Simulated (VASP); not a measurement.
# Formation energies of oxides

How stable are these compounds against their elements: SiO2, Al2O3, HfO2, ZrO2, TiO2, La2O3, MgO, SnO2, ZnO and Cu2O?

Program: VASP 6.6.1. Level of theory: PBE; plane waves and PAW (Mg, O), in the first sound run; inputs show where later runs differ. Results are calculated unless marked as measured.

The database entry behind the starting cell lists a temperature of 1305 K, so it need not match the best structure at ambient conditions.

**1. The starting structure**

It takes space group Fm-3m (No. 225, cubic). Conventional cell: a = 4.270 Å, b = 4.270 Å, c = 4.270 Å, α = 90.00°, β = 90.00°, γ = 90.00°. Nearest to Mg lie 6 O at 2.14 Å. O has 6 Mg at 2.14 Å nearest. Farther neighbours and most contacts between anions are not listed.

As a file:

```cif
data_structure
_symmetry_space_group_name_H-M 'Fm-3m'
_symmetry_Int_Tables_number 225
_cell_length_a 4.2703
_cell_length_b 4.2703
_cell_length_c 4.2703
_cell_angle_alpha 90.000
_cell_angle_beta 90.000
_cell_angle_gamma 90.000
_cell_volume 77.87
loop_
_atom_site_label
_atom_site_type_symbol
_atom_site_symmetry_multiplicity
_atom_site_Wyckoff_symbol
_atom_site_fract_x
_atom_site_fract_y
_atom_site_fract_z
_atom_site_occupancy
Mg1 Mg 4 a 0.00000 0.00000 0.00000 1
O1 O 4 b 0.50000 0.00000 0.00000 1
```

**2. Relax the crystal, PBE**

One member in full, MgO: cell and atoms relax.

This step took 2 runs in a row; the last is shown.

Level: PBE; plane waves and PAW (Mg, O).

INCAR reads:

```
SYSTEM = MgO
PREC = Accurate
ENCUT = 520
EDIFF = 1E-07
NELM = 120
ISMEAR = 1
SIGMA = 0.1
LREAL = .FALSE.
ALGO = Normal
GGA = PE
NBANDS = 10
LASPH = .TRUE.
LORBIT = 11
LWAVE = .FALSE.
LCHARG = .FALSE.
KPAR = 2
IBRION = 2
NSW = 40
ISIF = 3
EDIFFG = -0.01
POTIM = 0.4
```

POSCAR reads:

```
MgO
1.0
    0.0000000000      2.1229448310      2.1229448310
    2.1229448310      0.0000000000      2.1229448310
    2.1229448310      2.1229448310      0.0000000000
Mg O
1 1
Direct
    0.0000000000      0.0000000000      0.0000000000
    0.5000000000      0.5000000000      0.5000000000
```

KPOINTS reads:

```
Automatic mesh
0
Gamma
13 13 13
0 0 0
```

Potentials, in the order of the species: Mg and O (PBE family, release 64).

Started as:

```console
> mpirun -np 2 vasp_std
```

Output:

```text
[banner, memory and clock lines left out]
running    2 mpi-ranks, on    1 nodes
[...]
LDA part: xc-table for (Slater+PW92), standard interpolation
 POSCAR, INCAR and KPOINTS ok, starting setup
[...]
entering main loop
       N       E                     dE             d eps       ncg     rms          rms(c)
DAV:   1     0.126558409912E+02    0.12656E+02   -0.47226E+03  1968   0.709E+02
DAV:   2    -0.129240937140E+02   -0.25580E+02   -0.25136E+02  1878   0.138E+02
DAV:   3    -0.134673724694E+02   -0.54328E+00   -0.54282E+00  1960   0.177E+01
DAV:   4    -0.134687414928E+02   -0.13690E-02   -0.13690E-02  1842   0.102E+00
[...]
DAV:  10    -0.119116743656E+02   -0.15407E-04   -0.44864E-04  1788   0.171E-01    0.765E-03
DAV:  11    -0.119116760806E+02   -0.17149E-05   -0.20531E-06  1872   0.126E-02    0.560E-03
DAV:  12    -0.119116759972E+02    0.83367E-07   -0.74526E-07  1832   0.725E-03
   1 F= -.11911676E+02 E0= -.11911756E+02  d E =-.119117E+02
[...]
reached required accuracy - stopping structural energy minimisation
```

Wall time 5.8 s (2 MPI ranks of AMD EPYC 9R45, shared host); peak memory 0.25 GiB.

Lines that name or quote the potential files are left out of all logs, and their timing lines are given in words.

OUTCAR, selected parts (step 2):

```text
  Total        0.0117535      0.0117535      0.0117535      0.0000000      0.0000000     -0.0000000
  in kB        0.9840835      0.9840835      0.9840835      0.0000000      0.0000000     -0.0000000
  external PRESSURE =       0.9840835 kB  Pullay stress =       0.0000000 kB

 POSITION                                       TOTAL-FORCE (eV/Angst)
 -----------------------------------------------------------------------------------
      0.00000      0.00000      0.00000        -0.000000      0.000000      0.000000
      2.12294      2.12294      2.12294         0.000000     -0.000000      0.000000
 -----------------------------------------------------------------------------------
    total drift:                               -0.000000     -0.000000      0.000000

  FREE ENERGIE OF THE ION-ELECTRON SYSTEM (eV)
  ---------------------------------------------------
  free  energy   TOTEN  =       -11.9116759972 eV

  energy  without entropy=      -11.9119165967  energy(sigma->0) =      -11.91175620

 reached required accuracy - stopping structural energy minimisation

[... 3 further parts left out ...]
[key lines of the parts left out:]
E-fermi :   3.0397
```

Read from the output:

```
energy(sigma→0) of the program : -11.9118 eV
stress, compression positive   : xx, yy, zz 0.10, 0.10, 0.10 GPa
volume                         : 19.136 Å³
ionic steps                    : 1
```

**3. Density of states, PBE**

Tetrahedra on a denser mesh give the density of states; the gap in the table is that of the relaxation mesh.

Level: PBE; plane waves and PAW (Mg, O).

INCAR reads:

```
SYSTEM = MgO
PREC = Accurate
ENCUT = 520
EDIFF = 1E-06
NELM = 100
ISMEAR = -5
SIGMA = 0.1
LREAL = .FALSE.
ALGO = Normal
GGA = PE
NBANDS = 16
LASPH = .TRUE.
LORBIT = 11
LWAVE = .FALSE.
LCHARG = .FALSE.
KPAR = 2
NEDOS = 2001
```

POSCAR is that of step 2.

KPOINTS reads:

```
Automatic mesh
0
Gamma
19 19 19
0 0 0
```

Started as:

```console
> mpirun -np 2 vasp_std
```

Output:

```text
[... set-up lines as in an earlier step ...]
 entering main loop
       N       E                     dE             d eps       ncg     rms          rms(c)
DAV:   1     0.162186640626E+02    0.16219E+02   -0.42575E+03  7816   0.444E+02
DAV:   2    -0.128856683508E+02   -0.29104E+02   -0.28390E+02  9680   0.115E+02
DAV:   3    -0.134676336551E+02   -0.58197E+00   -0.58172E+00  8336   0.130E+01
DAV:   4    -0.134688958157E+02   -0.12622E-02   -0.12622E-02  9240   0.687E-01
[...]
DAV:  10    -0.119117624193E+02    0.82537E-04   -0.44888E-04  7944   0.126E-01    0.773E-03
DAV:  11    -0.119117659022E+02   -0.34828E-05   -0.57827E-06  9016   0.135E-02    0.577E-03
DAV:  12    -0.119117657258E+02    0.17643E-06   -0.27126E-07  4896   0.273E-03
   1 F= -.11911766E+02 E0= -.11911766E+02  d E =0.000000E+00
```

Wall time 20 s (2 MPI ranks); peak memory 0.34 GiB.

OUTCAR, selected parts (step 3):

```text
  Total        0.0104107      0.0104107      0.0104107      0.0000000     -0.0000000     -0.0000000
  in kB        0.8716514      0.8716514      0.8716514      0.0000000     -0.0000000     -0.0000000
  external PRESSURE =       0.8716514 kB  Pullay stress =       0.0000000 kB

 POSITION                                       TOTAL-FORCE (eV/Angst)
 -----------------------------------------------------------------------------------
      0.00000      0.00000      0.00000         0.000000     -0.000000      0.000000
      2.12294      2.12294      2.12294        -0.000000      0.000000     -0.000000
 -----------------------------------------------------------------------------------
    total drift:                               -0.000000     -0.000000      0.000000

  FREE ENERGIE OF THE ION-ELECTRON SYSTEM (eV)
  ---------------------------------------------------
  free  energy   TOTEN  =       -11.9117657258 eV

  energy  without entropy=      -11.9117657258  energy(sigma->0) =      -11.91176573

[... 1 part as in an earlier step ...]

[... 2 further parts left out ...]
[key lines of the parts left out:]
E-fermi :   3.0321
```

This run gave:

| Quantity | Value |
| --- | --- |
| energy(sigma→0) of the program | -11.9118 eV |

The run ends at a pressure of 0.09 GPa.

**4. Reference Mg, PBE**

This step took 2 runs in a row; the last is shown.

Level: PBE; plane waves and PAW (Mg).

System, named by how it was started: Mg. The structure is hexagonal, space group P6_3/mmc (No. 194). The conventional cell has a = 3.207 Å, b = 3.207 Å, c = 5.132 Å, α = 90.00°, β = 90.00°, γ = 120.00°. Mg has 12 Mg at 3.16 to 3.21 Å nearest.

INCAR reads:

```
SYSTEM = Mg
PREC = Accurate
ENCUT = 520
EDIFF = 1E-07
NELM = 120
ISMEAR = 1
SIGMA = 0.15
LREAL = .FALSE.
ALGO = Normal
GGA = PE
NBANDS = 8
LASPH = .TRUE.
LORBIT = 11
LWAVE = .FALSE.
LCHARG = .FALSE.
KPAR = 2
IBRION = 2
NSW = 40
ISIF = 3
EDIFFG = -0.005
POTIM = 0.4
```

POSCAR reads:

```
Mg
1.0
    3.2065411039      0.0000000000      0.0000000000
   -1.6032705520      2.7769460542      0.0000000000
    0.0000000000      0.0000000000      5.1316910164
Mg
2
Direct
    0.0000000000      0.0000000000      0.0000000000
    0.3333333333      0.6666666667      0.5000000000
```

KPOINTS reads:

```
Automatic mesh
0
Gamma
15 15 8
0 0 0
```

The projector-augmented-wave data sets are Mg (PBE family, release 64).

Started as:

```console
> mpirun -np 2 vasp_std
```

Output:

```text
[banner, memory and clock lines left out]
running    2 mpi-ranks, on    1 nodes
[...]
LDA part: xc-table for (Slater+PW92), standard interpolation
 POSCAR, INCAR and KPOINTS ok, starting setup
[...]
entering main loop
       N       E                     dE             d eps       ncg     rms          rms(c)
DAV:   1    -0.444286207240E+00   -0.44429E+00   -0.14313E+03  2168   0.350E+02
DAV:   2    -0.301268599403E+01   -0.25684E+01   -0.24769E+01  2848   0.230E+01
DAV:   3    -0.302639605153E+01   -0.13710E-01   -0.13709E-01  2952   0.218E+00
DAV:   4    -0.302642758314E+01   -0.31532E-04   -0.31531E-04  3048   0.882E-02
[...]
DAV:   9    -0.301285226406E+01    0.13302E-05   -0.12433E-06  2536   0.591E-03    0.626E-04
DAV:  10    -0.301285204129E+01    0.22277E-06   -0.47633E-09  2152   0.479E-04    0.136E-04
DAV:  11    -0.301285201940E+01    0.21884E-07   -0.50926E-10  1360   0.167E-04
   1 F= -.30128520E+01 E0= -.30125175E+01  d E =-.301285E+01
[...]
reached required accuracy - stopping structural energy minimisation
```

Run time: 13 s. Hardware: 2 MPI ranks; peak memory 0.33 GiB.

Parts of OUTCAR (step 4):

```text
  Total        0.0025543      0.0025543      0.0019997     -0.0000000      0.0000000     -0.0000000
  in kB        0.0895602      0.0895602      0.0701159     -0.0000000      0.0000000     -0.0000000
  external PRESSURE =       0.0830787 kB  Pullay stress =       0.0000000 kB

 POSITION                                       TOTAL-FORCE (eV/Angst)
 -----------------------------------------------------------------------------------
      0.00000      0.00000      0.00000         0.000000      0.000000      0.000000
     -0.00000      1.85130      2.56585        -0.000000     -0.000000      0.000000
 -----------------------------------------------------------------------------------
    total drift:                               -0.000000      0.000000      0.000000

  FREE ENERGIE OF THE ION-ELECTRON SYSTEM (eV)
  ---------------------------------------------------
  free  energy   TOTEN  =        -3.0128520194 eV

  energy  without entropy=       -3.0118485868  energy(sigma->0) =       -3.01251754

[... 1 part as in an earlier step ...]

[... 3 further parts left out ...]
[key lines of the parts left out:]
E-fermi :   2.6555
```

This run gave:

- energy(sigma→0) of the program: -3.0125 eV
- stress, compression positive: xx, yy, zz 0.01, 0.01, 0.01 GPa
- volume: 45.695 Å³
- ionic steps: 1

**5. Reference O2, PBE**

Level: PBE, spin-polarised from a ferromagnetic start; plane waves and PAW (O).

System, named by how it was started: O2. The cell holds 2 atoms: 2 O. Its edges and angles: a = 11.000 Å, b = 11.500 Å, c = 14.000 Å, α = 90.0°, β = 90.0°, γ = 90.0°. Vacuum lies along a, b and c.

INCAR reads:

```
SYSTEM = O
PREC = Accurate
ENCUT = 520
EDIFF = 1E-06
NELM = 120
ISMEAR = 0
SIGMA = 0.01
LREAL = .FALSE.
ALGO = Normal
GGA = PE
NBANDS = 15
ISPIN = 2
MAGMOM = 1 1
LASPH = .TRUE.
LORBIT = 11
LWAVE = .FALSE.
LCHARG = .FALSE.
NCORE = 2
IBRION = 2
NSW = 20
ISIF = 2
EDIFFG = -0.03
POTIM = 0.4
MAXMIX = 40
ISYM = 0
```

POSCAR reads:

```
O
1.0
   11.0000000000      0.0000000000      0.0000000000
    0.0000000000     11.5000000000      0.0000000000
    0.0000000000      0.0000000000     14.0000000000
O
2
Direct
    0.5000000000      0.5000000000      0.4567857100
    0.5000000000      0.5000000000      0.5432142900
```

KPOINTS reads:

```
Automatic mesh
0
Gamma
1 1 1
0 0 0
```

The projector-augmented-wave data sets are O (PBE family, release 64).

Started as:

```console
> mpirun -np 2 vasp_gam
```

Output:

```text
[banner, memory and clock lines left out]
running    2 mpi-ranks, on    1 nodes
[...]
LDA part: xc-table for (Slater+PW92), standard interpolation
 POSCAR, INCAR and KPOINTS ok, starting setup
[...]
entering main loop
       N       E                     dE             d eps       ncg     rms          rms(c)
DAV:   1     0.137861579247E+03    0.13786E+03   -0.28858E+03    76   0.435E+02
DAV:   2     0.402791551788E+02   -0.97582E+02   -0.93693E+02   113   0.762E+01
DAV:   3    -0.533562995058E+01   -0.45615E+02   -0.45454E+02    81   0.742E+01
DAV:   4    -0.976386482105E+01   -0.44282E+01   -0.44272E+01    74   0.280E+01
[...]
DAV:  22    -0.986410476189E+01   -0.26040E-05   -0.16237E-08    60   0.617E-04    0.108E-04
DAV:  23    -0.986410669245E+01   -0.19306E-05   -0.14884E-08    60   0.569E-04    0.590E-05
DAV:  24    -0.986410726269E+01   -0.57023E-06   -0.25520E-09    67   0.320E-04
   1 F= -.98641073E+01 E0= -.98641073E+01  d E =-.986411E+01  mag=     2.0000
[... from here on, the cycles between the ionic steps are left out ...]
   2 F= -.95063952E+01 E0= -.95063952E+01  d E =0.357712E+00  mag=     2.0000
   3 F= -.98846218E+01 E0= -.98846218E+01  d E =-.205145E-01  mag=     2.0000
   4 F= -.98846481E+01 E0= -.98846481E+01  d E =-.205408E-01  mag=     2.0000
[...]
reached required accuracy - stopping structural energy minimisation
```

Wall time 4 min (2 MPI ranks); peak memory 2.3 GiB; 7.7 min of CPU time.

Parts of OUTCAR (step 5):

```text
   k-points           NKPTS =      1   k-points in BZ     NKDIM =      1   number of bands    NBANDS=     15

   ENCUT  =  520.0 eV  38.22 Ry    6.18 a.u.  20.45 21.38 26.03*2*pi/ulx,y,z

   NELECT =      12.0000    total number of electrons

 E-fermi :  -6.8305

 spin component 1
 k-point     1 :       0.0000    0.0000    0.0000
  band No.  band energies     occupation
    ...
      3     -13.3700      1.00000
      4     -13.2687      1.00000
      5     -13.2686      1.00000
      6      -6.9559      1.00000
      7      -6.9559      1.00000
      8      -0.2610      0.00000
      9       0.4145      0.00000
     10       0.5688      0.00000
     11       0.8698      0.00000
     12       0.9520      0.00000
    ...

 spin component 2
 k-point     1 :       0.0000    0.0000    0.0000
  band No.  band energies     occupation
      1     -31.2716      1.00000
      2     -18.8313      1.00000
      3     -12.4752      1.00000
      4     -11.4042      1.00000
      5     -11.4042      1.00000
      6      -4.6513      0.00000
      7      -4.6513      0.00000
      8      -0.1646      0.00000
      9       0.5747      0.00000
     10       0.6093      0.00000
    ...

  Total       -0.0607035     -0.0586710     -0.0730839     -0.0000002     -0.0000002      0.0000000
  in kB       -0.0549169     -0.0530781     -0.0661170     -0.0000002     -0.0000002      0.0000000
  external PRESSURE =      -0.0580373 kB  Pullay stress =       0.0000000 kB

 POSITION                                       TOTAL-FORCE (eV/Angst)
 -----------------------------------------------------------------------------------
      5.50000      5.75000      6.38338        -0.000000     -0.000000      0.006152
      5.50000      5.75000      7.61662         0.000000      0.000000     -0.006152
 -----------------------------------------------------------------------------------
    total drift:                                0.000000      0.000000      0.000007

  FREE ENERGIE OF THE ION-ELECTRON SYSTEM (eV)
  ---------------------------------------------------
  free  energy   TOTEN  =        -9.8846481075 eV

  energy  without entropy=       -9.8846481075  energy(sigma->0) =       -9.88464811

 magnetization (x)
# of ion       s       p       d       tot
------------------------------------------
    1        0.010   0.801   0.000   0.811
    2        0.010   0.801   0.000   0.811
--------------------------------------------------
tot          0.020   1.602   0.000   1.622

[... 1 part as in an earlier step ...]

[... 7 further parts left out ...]
```

CONTCAR:

```
O
   1.00000000000000
    11.0000000000000000    0.0000000000000000    0.0000000000000000
     0.0000000000000000   11.5000000000000000    0.0000000000000000
     0.0000000000000000    0.0000000000000000   14.0000000000000000
  O
     2
Direct
     0.5000000000031271    0.5000000000100231    0.4559554414319375
     0.4999999999968729    0.4999999999899768    0.5440445585680624
```

Read from the output:

```
energy(sigma→0) of the program : -9.8846 eV
ionic steps                    : 4
```

By hand, from the ends of the relaxations: [-11.9118 − 1 × (-1.5063) − 1 × (-4.9423)] / 2 = -2.732 eV/atom.

**6. The whole series**

Notes on database entries: that of P2_1/c ZrO2 is an old determination (1936); that of Fm-3m MgO lists a temperature of 1305 K; that of Pn-3m Cu2O differs from later determinations by our own check (0.1 to 0.3 % short, probably kX units).

The other members went through these steps as far as the tables show, with one cutoff, and the other elements were relaxed alike; 53 runs are not shown, of which 4 ended short or failed. The session took 14 core hours (wall time by ranks) on a shared machine.

Of a mirror-image pair one is listed.

Left out, since the last relaxation ended short or, for a magnet, lost its moment: Ga2O3 (C2/m).

Space groups name the starts; within 0.1 Å the relaxation changed it for ZrO2 (from P2_1/c to Fm-3m).

Spin-polarised: O; all else ran without spin.

```csv
compound,space group,atoms,volume (Å³/atom),formation energy (eV/atom),gap on the mesh (eV)
SiO2,P3_121,9,13.384,-2.802,5.679
Al2O3,R-3c,10,8.751,-3.017,5.858
HfO2,P2_1/c,12,11.767,-3.521,4.020
ZrO2,P2_1/c,12,11.173,-3.388,3.306
TiO2,P4_2/mnm,6,10.675,-3.039,1.821
La2O3,P-3m1,5,16.600,-3.456,3.857
MgO,Fm-3m,2,9.568,-2.732,4.496
SnO2,P4_2/mnm,6,12.612,-1.655,0.634
ZnO,P6_3mc,4,12.411,-1.439,0.718
Cu2O,Pn-3m,6,13.316,-0.417,0.467
```

**7. Results**

| Property | Result |
| --- | --- |
| SiO2 (P3_121) | -2.80 eV/atom |
| Al2O3 (R-3c) | -3.02 eV/atom |
| HfO2 (P2_1/c) | -3.52 eV/atom |
| ZrO2 (from P2_1/c to Fm-3m) | -3.39 eV/atom |
| TiO2 (P4_2/mnm) | -3.04 eV/atom |
| La2O3 (P-3m1) | -3.46 eV/atom |
| MgO (Fm-3m) | -2.73 eV/atom |
| SnO2 (P4_2/mnm) | -1.66 eV/atom |
| ZnO (P6_3mc) | -1.44 eV/atom |
| Cu2O (Pn-3m) | -0.42 eV/atom |

In words: HfO2 has the lowest formation energy per atom (-3.52 eV) and Cu2O the highest (-0.42 eV). The binding of the gas molecule carries an error of the functional, which shifts each formation energy in step with its share of that element. Elements and compounds start from ASE's table, typed cells or database entries (computed ones of Materials Project for Ga and La2O3), forms which need not be the lowest. Static energies: no zero-point or thermal terms. The meshes of the relaxations leave a few meV per atom open.

[Lines on the potential files, build, host, timing and source positions are cut from VASP's logs without a mark.]

[Logs are printed without paths, hosts, clocks, repeated set-up lines and the standing remarks that a program may print on its own settings, such as how far it seeks lower states.]

[Hosts, paths, dates, database ids (printed as entryN), source tags and the programs' standing remarks are cut or masked in the printed files.]

[In band tables of VASP the shares of atoms and orbitals are scaled to a sum of 1 inside the atoms' spheres.]
